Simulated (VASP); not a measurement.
**NaBH4: electric field gradients with PBE**

Crystal: NaBH4.

```xyz
24
Lattice="0.0000 4.2763 5.7988 4.2763 0.0000 5.7988 4.2763 4.2763 0.0000" Properties=species:S:1:pos:R:3 pbc="T T T"
Na    2.1382    2.1382    2.8994
Na    6.4145    6.4145    8.6982
Na    0.0000    0.0000    0.0000
Na    4.2763    4.2763    5.7988
B     2.1382    2.1382    0.0000
B     2.1382    2.1382    5.7988
B     4.2763    4.2763    2.8994
B     4.2763    4.2763    8.6982
H     4.2396    5.2736    7.9982
H     4.2396    5.2736    2.1994
H     4.3130    3.2790    7.9982
H     4.3130    3.2790    2.1994
H     5.2736    4.3130    3.5995
H     5.2736    4.3130    9.3983
H     2.1015    5.4172    6.4989
H     6.3778    5.4172    6.4989
H     5.4172    6.4512    5.0988
H     5.4172    2.1749    5.0988
H     3.2790    4.2396    3.5995
H     3.2790    4.2396    9.3983
H     3.1355    2.1015    5.0988
H     3.1355    6.3778    5.0988
H     6.4512    3.1355    6.4989
H     2.1749    3.1355    6.4989
```

The cell comes from a database or a generator and needn't be the stable form of this composition.

```json
{
 "Program": "VASP 6.6.1",
 "Task": "electric field gradients",
 "Functional": "PBE",
 "Potentials or basis": "VASP PAW PBE potentials, release 64 (Na_pv, B, H)",
 "Cutoff": "520 eV",
 "k mesh": "4 × 4 × 4",
 "Occupations": "gaussian, width 0.01 eV",
 "Spin": "no spin polarisation",
 "Dipole correction": "no",
 "Further INCAR settings": "LREAL = Auto; ALGO = Fast; EDIFF = 1e-08; NBANDS = 46"
}
```

- Pressure: 1.4 GPa
- Largest force: 0.098 eV/Å
- Band gap on the k mesh: 6.34 eV

Forces on the atoms (eV/Å):
```
Na   0.000  0.000  0.000
Na   0.000  0.000  0.000
Na   0.000  0.000  0.000
Na   0.000  0.000  0.000
B    0.000  0.000  0.000
B    0.000  0.000  0.000
B    0.000  0.000  0.000
B    0.000  0.000  0.000
H    0.003  0.085 -0.047
H    0.003  0.085 -0.047
H   -0.003 -0.085 -0.047
H   -0.003 -0.085 -0.047
H    0.085 -0.003  0.047
H    0.085 -0.003  0.047
H    0.003 -0.085  0.047
H    0.003 -0.085  0.047
H   -0.085 -0.003 -0.047
H   -0.085 -0.003 -0.047
H   -0.085  0.003  0.047
H   -0.085  0.003  0.047
H    0.085  0.003 -0.047
H    0.085  0.003 -0.047
H   -0.003  0.085  0.047
H   -0.003  0.085  0.047
```

Levels at points of the mesh, in eV from the valence-band top:
```tsv
k point	band 25	band 26	band 27	band 28	band 29	band 30	band 31	band 32
(0.00, 0.00, 0.00)	-0.95	-0.50	0.00	0.00	6.49	6.89	7.13	8.24
(0.50, 0.00, 0.00)	-0.43	-0.43	-0.34	-0.34	7.17	7.17	7.95	7.95
(0.50, 0.50, 0.00)	-0.77	-0.77	-0.16	-0.16	6.51	6.51	6.72	6.72
(0.50, 0.00, 0.50)	-0.47	-0.47	-0.46	-0.46	6.89	6.89	7.63	7.63
```

Electric field gradients, principal values (V/Å²):
```
atom     Vxx     Vyy     Vzz
1 Na   1.971   1.973  -3.944
2 Na   1.971   1.973  -3.944
3 Na   1.971   1.973  -3.944
4 Na   1.971   1.973  -3.944
 5 B  -0.086  -0.086   0.172
 6 B  -0.086  -0.086   0.172
 7 B  -0.086  -0.086   0.172
 8 B  -0.086  -0.086   0.172
 9 H  -8.787  -9.132  17.919
10 H  -8.787  -9.132  17.919
11 H  -8.786  -9.132  17.918
12 H  -8.786  -9.132  17.918
13 H  -8.785  -9.133  17.918
14 H  -8.785  -9.133  17.918
15 H  -8.787  -9.133  17.920
16 H  -8.787  -9.133  17.920
17 H  -8.786  -9.132  17.918
18 H  -8.786  -9.132  17.918
19 H  -8.787  -9.133  17.920
20 H  -8.787  -9.133  17.920
21 H  -8.787  -9.132  17.919
22 H  -8.787  -9.132  17.919
23 H  -8.785  -9.133  17.918
24 H  -8.785  -9.133  17.918
```

Run time: 3.7 min on 1 thread of Intel(R) Xeon(R) Platinum 8488C (Sapphire Rapids), with other jobs on the host, peak memory 0.39 GiB.

A k mesh can miss the band edges. Expect the measured gap to be larger: semilocal functionals such as PBE lack the derivative discontinuity.
